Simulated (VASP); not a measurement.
# ZnGa3 (Pm-3m) in VASP: a series of runs

The runs below take ZnGa3 through single point, with r2SCAN.

Program: VASP 6.6.1. These are calculated values, not measurements. Logs are shortened: lines on timing, memory, paths and dates and some standing lists are left out, and cuts for length are marked.

## 1. The cell of the first run

The structure is cubic, space group Pm-3m (No. 221). The conventional cell has a = 4.071 Å, b = 4.071 Å, c = 4.071 Å, α = 90.00°, β = 90.00°, γ = 90.00°. Within 3.8 Å of Zn (site symmetry m-3m) lie 12 Ga at 2.88 Å. Within 3.8 Å of Ga (site symmetry 4/mmm) lie 4 Zn at 2.88 Å and 8 Ga at 2.88 Å.

## 2. Single point, r2SCAN

POSCAR reads:

```
ZnGa3
1.0
    4.0708622600      0.0000000000      0.0000000000
    0.0000000000      4.0708622600      0.0000000000
    0.0000000000      0.0000000000      4.0708622600
Zn Ga
1 3
Direct
    0.0000000000      0.0000000000      0.0000000000
    0.0000000000      0.5000000000      0.5000000000
    0.5000000000      0.0000000000      0.5000000000
    0.5000000000      0.5000000000      0.0000000000
```

INCAR.step1 reads:

```
ALGO = Normal
EDIFF = 1E-4
ENCUT = 520
GGA = PE
ISMEAR = 0
LASPH = T
LCHARG = F
LREAL = F
LWAVE = T
NBANDS = 34
NELM = 80
PREC = Accurate
SIGMA = 0.1
```

INCAR.step2 reads:

```
ALGO = Normal
EDIFF = 1E-6
ENCUT = 520
ISIF = 2
ISMEAR = 0
ISTART = 1
LASPH = T
LCHARG = F
LMIXTAU = T
LREAL = F
LWAVE = F
METAGGA = R2SCAN
NBANDS = 34
NELM = 80
PREC = Accurate
SIGMA = 0.1
```

KPOINTS reads:

```
k-points
0
Gamma
  4 4 4
```

Potentials or basis: VASP PAW PBE potentials, release 64 (Zn, Ga_d).

Run with:

```bash
cat potpaw_PBE.64/Zn/POTCAR potpaw_PBE.64/Ga_d/POTCAR > POTCAR
cp INCAR.step1 INCAR
mpirun -np 1 vasp_std > vasp.out
cp INCAR.step2 INCAR
mpirun -np 1 vasp_std > vasp.out
```

OUTCAR:

```text
EDIFF = 1E-6
   ENCUT = 520
   ISIF = 2
   ISMEAR = 0
   ISTART = 1
   LASPH = T
   LREAL = F
   METAGGA = R2SCAN
   NELM = 80
   PREC = Accurate

 ion  position               nearest neighbor table
   1  0.000  0.000  0.000-   2 2.88   3 2.88   4 2.88   2 2.88   3 2.88   2 2.88   4 2.88   2 2.88
                             3 2.88   4 2.88   3 2.88   4 2.88
   2  0.000  0.500  0.500-   1 2.88   3 2.88   4 2.88   1 2.88   4 2.88   1 2.88   3 2.88   1 2.88
                             3 2.88   4 2.88   4 2.88   3 2.88
   3  0.500  0.000  0.500-   1 2.88   2 2.88   4 2.88   1 2.88   4 2.88   2 2.88   4 2.88   4 2.88
                             1 2.88   2 2.88   1 2.88   2 2.88
   4  0.500  0.500  0.000-   1 2.88   2 2.88   3 2.88   2 2.88   3 2.88   1 2.88   3 2.88   3 2.88
                             1 2.88   2 2.88   2 2.88   1 2.88

  LATTYP: Found a simple cubic cell.
 ALAT       =     4.0708622600

  Lattice vectors:

 A1 = (   4.0708622600,   0.0000000000,   0.0000000000)
 A2 = (   0.0000000000,   4.0708622600,   0.0000000000)
 A3 = (   0.0000000000,   0.0000000000,   4.0708622600)

Analysis of symmetry for initial positions (statically):
=====================================================================
 Subroutine PRICEL returns:
 Original cell was already a primitive cell.

 Routine SETGRP: Setting up the symmetry group for a
 simple cubic supercell.

 Subroutine GETGRP returns: Found 48 space group operations
 (whereof 48 operations were pure point group operations)
 out of a pool of 48 trial point group operations.

The static configuration has the point symmetry O_h .

Analysis of symmetry for dynamics (positions and initial velocities):
=====================================================================
 Subroutine PRICEL returns:
 Original cell was already a primitive cell.

 Routine SETGRP: Setting up the symmetry group for a
 simple cubic supercell.

 Subroutine GETGRP returns: Found 48 space group operations
 (whereof 48 operations were pure point group operations)
 out of a pool of 48 trial point group operations.

The dynamic configuration has the point symmetry O_h .

 Subroutine INISYM returns: Found 48 space group operations
 (whereof 48 operations are pure point group operations),
 and found     1 'primitive' translations

----------------------------------------------------------------------------------------

                                     Primitive cell

  volume of cell :      67.4620

  direct lattice vectors                    reciprocal lattice vectors
     4.070862260  0.000000000  0.000000000     0.245648203  0.000000000  0.000000000
     0.000000000  4.070862260  0.000000000     0.000000000  0.245648203  0.000000000
     0.000000000  0.000000000  4.070862260     0.000000000  0.000000000  0.245648203

  length of vectors
     4.070862260  4.070862260  4.070862260     0.245648203  0.245648203  0.245648203

  position of ions in fractional coordinates (direct lattice)
     0.000000000  0.000000000  0.000000000
     0.000000000  0.500000000  0.500000000
     0.500000000  0.000000000  0.500000000
     0.500000000  0.500000000  0.000000000

  ion indices of the primitive-cell ions
   primitive index   ion index
                 1           1
                 2           2
                 3           3
                 4           4

----------------------------------------------------------------------------------------

 KPOINTS: k-points

Automatic generation of k-mesh.
 Grid dimensions read from file:
 generate k-points for:    4    4    4

 Generating k-lattice:

  Cartesian coordinates                     Fractional coordinates (reciprocal lattice)
     0.061412051  0.000000000  0.000000000     0.250000000  0.000000000  0.000000000
     0.000000000  0.061412051  0.000000000     0.000000000  0.250000000  0.000000000
     0.000000000  0.000000000  0.061412051     0.000000000  0.000000000  0.250000000

  Length of vectors
     0.061412051  0.061412051  0.061412051

  Shift w.r.t. Gamma in fractional coordinates (k-lattice)
     0.000000000  0.000000000  0.000000000

 Subroutine IBZKPT returns following result:
 ===========================================

 Found     10 irreducible k-points:

 Following reciprocal coordinates:
            Coordinates               Weight
  0.000000  0.000000  0.000000      1.000000
  0.250000  0.000000  0.000000      6.000000
  0.500000  0.000000  0.000000      3.000000
  0.250000  0.250000  0.000000     12.000000
  0.500000  0.250000  0.000000     12.000000
  0.500000  0.500000  0.000000      3.000000
  0.250000  0.250000  0.250000      8.000000
  0.500000  0.250000  0.250000     12.000000
  0.500000  0.500000  0.250000      6.000000
  0.500000  0.500000  0.500000      1.000000
   k-points           NKPTS =     10   k-points in BZ     NKDIM =     10   number of bands    NBANDS=     34
   number of dos      NEDOS =    301   number of ions     NIONS =      4
[... 27 lines left out ...]
   NELECT =      51.0000    total number of electrons
   NUPDOWN=      -1.0000    fix difference up-down
   EMIN   =  10.00;   EMAX   =-10.00  energy-range for DOS
   EFERMI =   0.00;   METHOD = LEGACY
   ISMEAR =     0;   SIGMA  =   0.10  broadening in eV -4-tet -1-fermi 0-gaus
   EFERMI_NEDOS =   21; number of points for ismear=-14 and -15
   IALGO  =     38    algorithm
   IMIX   =      4    mixing-type and parameters
     AMIX     =   0.40;   BMIX     =  1.00
     AMIX_MAG =   1.60;   BMIX_MAG =  1.00
  volume/ion in A,a.u.               =      16.87       113.81
  Fermi-wavevector in a.u.,A,eV,Ry     =   1.491346  2.818236 30.260902  2.224114
  Thomas-Fermi vector in A             =   2.604013
   LORBIT       =      0    0 simple, 1 ext, 2 COOP (PROOUT), +10 PAW based schemes
   METAGGA = R2SCAN    functional components
   LHFCALC =     F    Hartree Fock is set to
   AEXX    =    0.0000 exact exchange contribution
   IVDW    =     0    specifies the selected vdW correction
   LEPSILON=     F    determine dielectric tensor
   LRPA    =     F    only Hartree local field effects (RPA)
 non-spin polarized calculation
 Gauss-broadening in eV      SIGMA  =   0.10
  energy-cutoff  :      520.00
  volume of cell :       67.46
 maximum number of plane-waves:      1856
   NGX = 15   NGY = 15   NGZ = 15

 number of electron      51.0000084 magnetization

 Free energy of the ion-electron system (eV)
  ---------------------------------------------------
  ext. energy  EPLUGINS =         0.00000000
  ---------------------------------------------------
  free energy    TOTEN  =       -42.52872229 eV

  energy without entropy =      -42.52051602  energy(sigma->0) =      -42.52461915

 E-fermi :   5.4321     XC(G=0): -12.6232

 val. band max:        5.3753009690   @ k =   0.0000   0.0000   0.0000
 cond. band min:       5.7520509509   @ k =   0.2500   0.2500   0.2500
 fundamental gap:      0.3767499819
 Fermi energy:         5.4321477724

 k-point     1 :       0.0000    0.0000    0.0000
  band No.  band energies     occupation
      1     -10.2179      2.00000
      2     -10.1915      2.00000
      3     -10.1915      2.00000
      4     -10.1915      2.00000
      5     -10.0547      2.00000
      6     -10.0547      2.00000
[... 26 lines left out ...]
     33      12.1847      0.00000
     34      15.1591      0.00000

 k-point     2 :       0.2500    0.0000    0.0000
  band No.  band energies     occupation
      1     -10.1773      2.00000
      2     -10.1647      2.00000
      3     -10.1323      2.00000
      4     -10.1323      2.00000
      5     -10.0416      2.00000
      6     -10.0081      2.00000
[... 26 lines left out ...]
     33      12.4322      0.00000
     34      15.6355      0.00000

 k-point     3 :       0.5000    0.0000    0.0000
  band No.  band energies     occupation
      1     -10.1616      2.00000
      2     -10.0940      2.00000
      3     -10.0138      2.00000
      4     -10.0064      2.00000
      5     -10.0064      2.00000
      6      -9.9517      2.00000
[... 26 lines left out ...]
     33      15.0336      0.00000
     34      15.0464      0.00000
[... 186 lines left out ...]
 k-point     9 :       0.5000    0.5000    0.2500
  band No.  band energies     occupation
      1     -10.0840      2.00000
      2     -10.0840      2.00000
      3     -10.0832      2.00000
      4     -10.0829      2.00000
      5     -10.0147      2.00000
      6     -10.0147      2.00000
[... 26 lines left out ...]
     33      16.5145      0.00000
     34      16.8714      0.00000

 k-point    10 :       0.5000    0.5000    0.5000
  band No.  band energies     occupation
      1     -10.1272      2.00000
      2     -10.1157      2.00000
      3     -10.1157      2.00000
      4     -10.1157      2.00000
      5     -10.0277      2.00000
      6     -10.0277      2.00000
[... 26 lines left out ...]
     33      17.2055      0.00000
     34      18.9362      0.00000

------------------------ aborting loop because EDIFF is reached ----------------------------------------

  FORCE on cell =-STRESS in cart. coord.  units (eV):
  Direction    XX          YY          ZZ          XY          YZ          ZX
  --------------------------------------------------------------------------------------
  -------------------------------------------------------------------------------------
  Total        0.9666827      0.9666827      0.9666827     -0.0000000      0.0000000     -0.0000000
  in kB       22.9580661     22.9580661     22.9580661     -0.0000000      0.0000000     -0.0000000
  external PRESSURE =      22.9580661 kB  Pullay stress =       0.0000000 kB

 VOLUME and BASIS-vectors are now :
 -----------------------------------------------------------------------------
  energy-cutoff  :      520.00
  volume of cell :       67.46
      direct lattice vectors                 reciprocal lattice vectors
     4.070862260  0.000000000  0.000000000     0.245648203  0.000000000  0.000000000
     0.000000000  4.070862260  0.000000000     0.000000000  0.245648203  0.000000000
     0.000000000  0.000000000  4.070862260     0.000000000  0.000000000  0.245648203

 POSITION                                       TOTAL-FORCE (eV/Angst)
 -----------------------------------------------------------------------------------
      0.00000      0.00000      0.00000         0.000000      0.000000      0.000000
      0.00000      2.03543      2.03543         0.000000      0.000000      0.000000
      2.03543      0.00000      2.03543         0.000000      0.000000      0.000000
      2.03543      2.03543      0.00000         0.000000      0.000000      0.000000
 -----------------------------------------------------------------------------------
    total drift:                                0.000000      0.000000     -0.000000

  FREE ENERGIE OF THE ION-ELECTRON SYSTEM (eV)
  ---------------------------------------------------
  free  energy   TOTEN  =       -42.5287222872 eV

  energy  without entropy=      -42.5205160177  energy(sigma->0) =      -42.52461915
```

It took 44 s on 1 thread of Intel Xeon 6975P-C (Granite Rapids), shared host; peak memory 0.17 GiB.

Results:

```yaml
Free_energy: -42.5287 eV
Pressure: 2.3 GPa
Band_gap_on_the_k_mesh: zero (an odd number of electrons rules out a gap without spin polarisation)
```

Levels at points of the mesh, in eV from the Fermi level:
```csv
k point,band 23,band 24,band 25,band 26,band 27,band 28,band 29,band 30
"(0.00, 0.00, 0.00)",-2.66,-2.66,-1.60,-1.60,-0.06,5.82,5.82,5.82
"(0.50, 0.00, 0.00)",-0.75,-0.08,-0.08,0.48,0.48,0.90,2.19,2.20
"(0.50, 0.50, 0.00)",-6.46,-5.79,2.25,2.68,2.69,2.69,3.17,3.17
"(0.50, 0.50, 0.50)",-4.63,-4.63,-4.09,-4.09,-4.09,-2.67,11.58,11.58
```

Caveat: the k points lie up to 0.39 Å⁻¹ apart, too coarse for converged energies and pressures of a metal; the PAW data sets were made with another functional, which shifts forces and pressure a little.

## 3. Single point, r2SCAN (15.82 Å³/atom)

This run uses another cell than the first one, of 15.82 Å³/atom.

POSCAR reads:

```
ZnGa3
1.0
    3.9853569627      0.0000000000      0.0000000000
    0.0000000000      3.9853569627      0.0000000000
    0.0000000000      0.0000000000      3.9853569627
Zn Ga
1 3
Direct
    0.0000000000      0.0000000000      0.0000000000
    0.0000000000      0.5000000000      0.5000000000
    0.5000000000      0.0000000000      0.5000000000
    0.5000000000      0.5000000000      0.0000000000
```

INCAR.step1 reads:

```
PREC = Accurate
ENCUT = 520
ISMEAR = 0
SIGMA = 0.1
LREAL = False
LASPH = True
NELM = 80
NBANDS = 34
GGA = PE
ALGO = Normal
EDIFF = 1E-4
LWAVE = True
LCHARG = False
```

INCAR.step2 reads:

```
PREC = Accurate
ENCUT = 520
EDIFF = 1E-6
ISMEAR = 0
SIGMA = 0.1
LREAL = False
LASPH = True
NELM = 80
ALGO = Normal
ISIF = 2
LWAVE = False
LCHARG = True
METAGGA = R2SCAN
LMIXTAU = True
LELF = True
LVHAR = True
NBANDS = 34
ISTART = 1
```

KPOINTS reads:

```
regular mesh
0
Gamma
  10 10 10
```

Potentials or basis: VASP PAW PBE potentials, release 64 (Zn, Ga_d).

Run with:

```bash
cat potpaw_PBE.64/Zn/POTCAR potpaw_PBE.64/Ga_d/POTCAR > POTCAR
cp INCAR.step1 INCAR
mpirun -np 1 vasp_std > vasp.out
cp INCAR.step2 INCAR
mpirun -np 1 vasp_std > vasp.out
```

Wall time 2.7 min (1 thread of Intel Xeon 6975P-C (Granite Rapids), shared host); peak memory 0.24 GiB.

Results (log left out):

- Free energy: -42.6586 eV
- Pressure: 4.7 GPa
- Band gap on the k mesh: zero (an odd number of electrons rules out a gap without spin polarisation)

Levels at points of the mesh, in eV from the Fermi level:
```tsv
k point	band 22	band 23	band 24	band 25	band 26	band 27	band 28	band 29
(0.00, 0.00, 0.00)	-3.09	-3.09	-3.09	-1.61	-1.61	-0.18	5.86	5.86
(0.50, 0.00, 0.00)	-7.78	-0.63	-0.33	-0.33	0.20	0.20	1.00	1.95
(0.50, 0.50, 0.00)	-7.64	-6.80	-6.29	2.13	2.57	2.57	2.74	3.18
(0.50, 0.50, 0.50)	-4.80	-4.80	-4.80	-4.65	-4.65	-4.65	-2.96	12.07
```

Caveat: the cell stands under pressure; the PAW data sets were made with another functional, which shifts forces and pressure a little.

## 4. Single point, r2SCAN (16.33 Å³/atom)

This run uses another cell than the first one, of 16.33 Å³/atom.

POSCAR reads:

```
ZnGa3
1.0
    4.0273111717      0.0000000000      0.0000000000
    0.0000000000      4.0273111717      0.0000000000
    0.0000000000      0.0000000000      4.0273111717
Zn Ga
1 3
Direct
    0.0000000000      0.0000000000      0.0000000000
    0.0000000000      0.5000000000      0.5000000000
    0.5000000000      0.0000000000      0.5000000000
    0.5000000000      0.5000000000      0.0000000000
```

INCAR.step1 reads:

```
SYSTEM = ZnGa3
PREC = Accurate ; ENCUT = 520
ISMEAR = 0 ; SIGMA = 0.1
LREAL = .False. ; LASPH = .True.
NELM = 60 ; NBANDS = 34
GGA = PE ; ALGO = Normal
EDIFF = 1E-4 ; LWAVE = .True.
LCHARG = .False.
```

INCAR.step2 reads:

```
SYSTEM = ZnGa3
PREC = Accurate ; ENCUT = 520
EDIFF = 1E-6 ; ISMEAR = 0
SIGMA = 0.1 ; LREAL = .False.
LASPH = .True. ; NELM = 60
ALGO = Normal ; ISIF = 2
LWAVE = .False. ; LCHARG = .False.
METAGGA = R2SCAN ; LMIXTAU = .True.
NBANDS = 34 ; ISTART = 1
```

KPOINTS reads:

```
Automatic mesh
0
Gamma
  10 10 10
  0 0 0
```

Run with:

```bash
cat potpaw_PBE.64/Zn/POTCAR potpaw_PBE.64/Ga_d/POTCAR > POTCAR
cp INCAR.step1 INCAR
mpirun -np 1 vasp_std > vasp.out
cp INCAR.step2 INCAR
mpirun -np 1 vasp_std > vasp.out
```

Wall time 2.7 min (1 thread of Intel Xeon 6975P-C (Granite Rapids), shared host); peak memory 0.24 GiB.

Results (log left out):

```
Free energy            : -42.7006 eV
Pressure               : 2.1 GPa
Band gap on the k mesh : zero (an odd number of electrons rules out a gap without spin polarisation)
```

Levels at points of the mesh, in eV from the Fermi level:
| k point | band 22 | band 23 | band 24 | band 25 | band 26 | band 27 | band 28 | band 29 |
| --- | --- | --- | --- | --- | --- | --- | --- | --- |
| (0.00, 0.00, 0.00) | -2.95 | -2.95 | -2.95 | -1.68 | -1.68 | -0.20 | 5.76 | 5.76 |
| (0.50, 0.00, 0.00) | -7.69 | -0.76 | -0.28 | -0.28 | 0.26 | 0.26 | 0.87 | 1.99 |
| (0.50, 0.50, 0.00) | -7.48 | -6.72 | -6.13 | 2.13 | 2.55 | 2.55 | 2.64 | 3.09 |
| (0.50, 0.50, 0.50) | -4.79 | -4.79 | -4.79 | -4.46 | -4.46 | -4.46 | -2.91 | 11.77 |

Caveat: the PAW data sets were made with another functional, which shifts forces and pressure a little.

## 5. Single point, r2SCAN (17.34 Å³/atom)

This run uses another cell than the first one, of 17.34 Å³/atom.

POSCAR reads:

```
ZnGa3
1.0
    4.1086929195      0.0000000000      0.0000000000
    0.0000000000      4.1086929195      0.0000000000
    0.0000000000      0.0000000000      4.1086929195
Zn Ga
1 3
Direct
    0.0000000000      0.0000000000      0.0000000000
    0.0000000000      0.5000000000      0.5000000000
    0.5000000000      0.0000000000      0.5000000000
    0.5000000000      0.5000000000      0.0000000000
```

INCAR.step1 reads:

```
SYSTEM = ZnGa3
  ALGO = Normal
  EDIFF = 1E-4
  ENCUT = 520
  GGA = PE
  ISMEAR = 0
  LASPH = .True.
  LCHARG = .False.
  LREAL = .False.
  LWAVE = .True.
  NBANDS = 34
  NELM = 100
  PREC = Accurate
  SIGMA = 0.1
```

INCAR.step2 reads:

```
SYSTEM = ZnGa3
  ALGO = Normal
  EDIFF = 1E-6
  ENCUT = 520
  ISIF = 2
  ISMEAR = 0
  ISTART = 1
  LASPH = .True.
  LCHARG = .False.
  LMIXTAU = .True.
  LREAL = .False.
  LWAVE = .False.
  METAGGA = R2SCAN
  NBANDS = 34
  NELM = 100
  PREC = Accurate
  SIGMA = 0.1
```

KPOINTS reads:

```
k-points
0
Gamma
  10 10 10
  0 0 0
```

Run with:

```bash
cat potpaw_PBE.64/Zn/POTCAR potpaw_PBE.64/Ga_d/POTCAR > POTCAR
cp INCAR.step1 INCAR
mpirun -np 1 vasp_std > vasp.out
cp INCAR.step2 INCAR
mpirun -np 1 vasp_std > vasp.out
```

It took 1.9 min on 1 thread of Intel Xeon 6975P-C (Granite Rapids), shared host; peak memory 0.25 GiB.

The run converged. Its results:

```yaml
Free_energy: -42.7046 eV
Pressure: -1.6 GPa
Band_gap_on_the_k_mesh: zero (an odd number of electrons rules out a gap without spin polarisation)
```

Levels at points of the mesh, in eV from the Fermi level:
```csv
k point,band 23,band 24,band 25,band 26,band 27,band 28
"(0.00, 0.00, 0.00)",-2.71,-2.71,-1.83,-1.83,-0.25,5.56
"(0.50, 0.00, 0.00)",-1.02,-0.20,-0.20,0.35,0.35,0.62
"(0.50, 0.50, 0.00)",-6.57,-5.85,2.11,2.45,2.50,2.50
"(0.50, 0.50, 0.50)",-4.78,-4.69,-4.12,-4.12,-4.12,-2.84
```

Caveat: the PAW data sets were made with another functional, which shifts forces and pressure a little.

## 6. Overview

```tsv
cell	k mesh	gap on the mesh (eV)	pressure (GPa)
a = 4.071 Å, 4 atoms	4 × 4 × 4	none	2.3
a = 3.985 Å, 4 atoms	10 × 10 × 10	none	4.7
a = 4.027 Å, 4 atoms	10 × 10 × 10	none	2.1
a = 4.109 Å, 4 atoms	10 × 10 × 10	none	-1.6
```

Alike in all rows: task single point; level r2SCAN; potentials or basis VASP PAW PBE potentials, release 64 (Zn, Ga_d); no spin polarisation; cutoff (eV) 520; smearing gaussian 0.1 eV.

Caveats: some runs use coarse meshes; the PAW data sets were made with another functional, which shifts forces and pressure a little; the cell stands under pressure (at least some runs).

Absolute energies hang on the potentials; compare differences alone.

The gap in the log of VASP goes by the Fermi energy; the results here count the filled bands.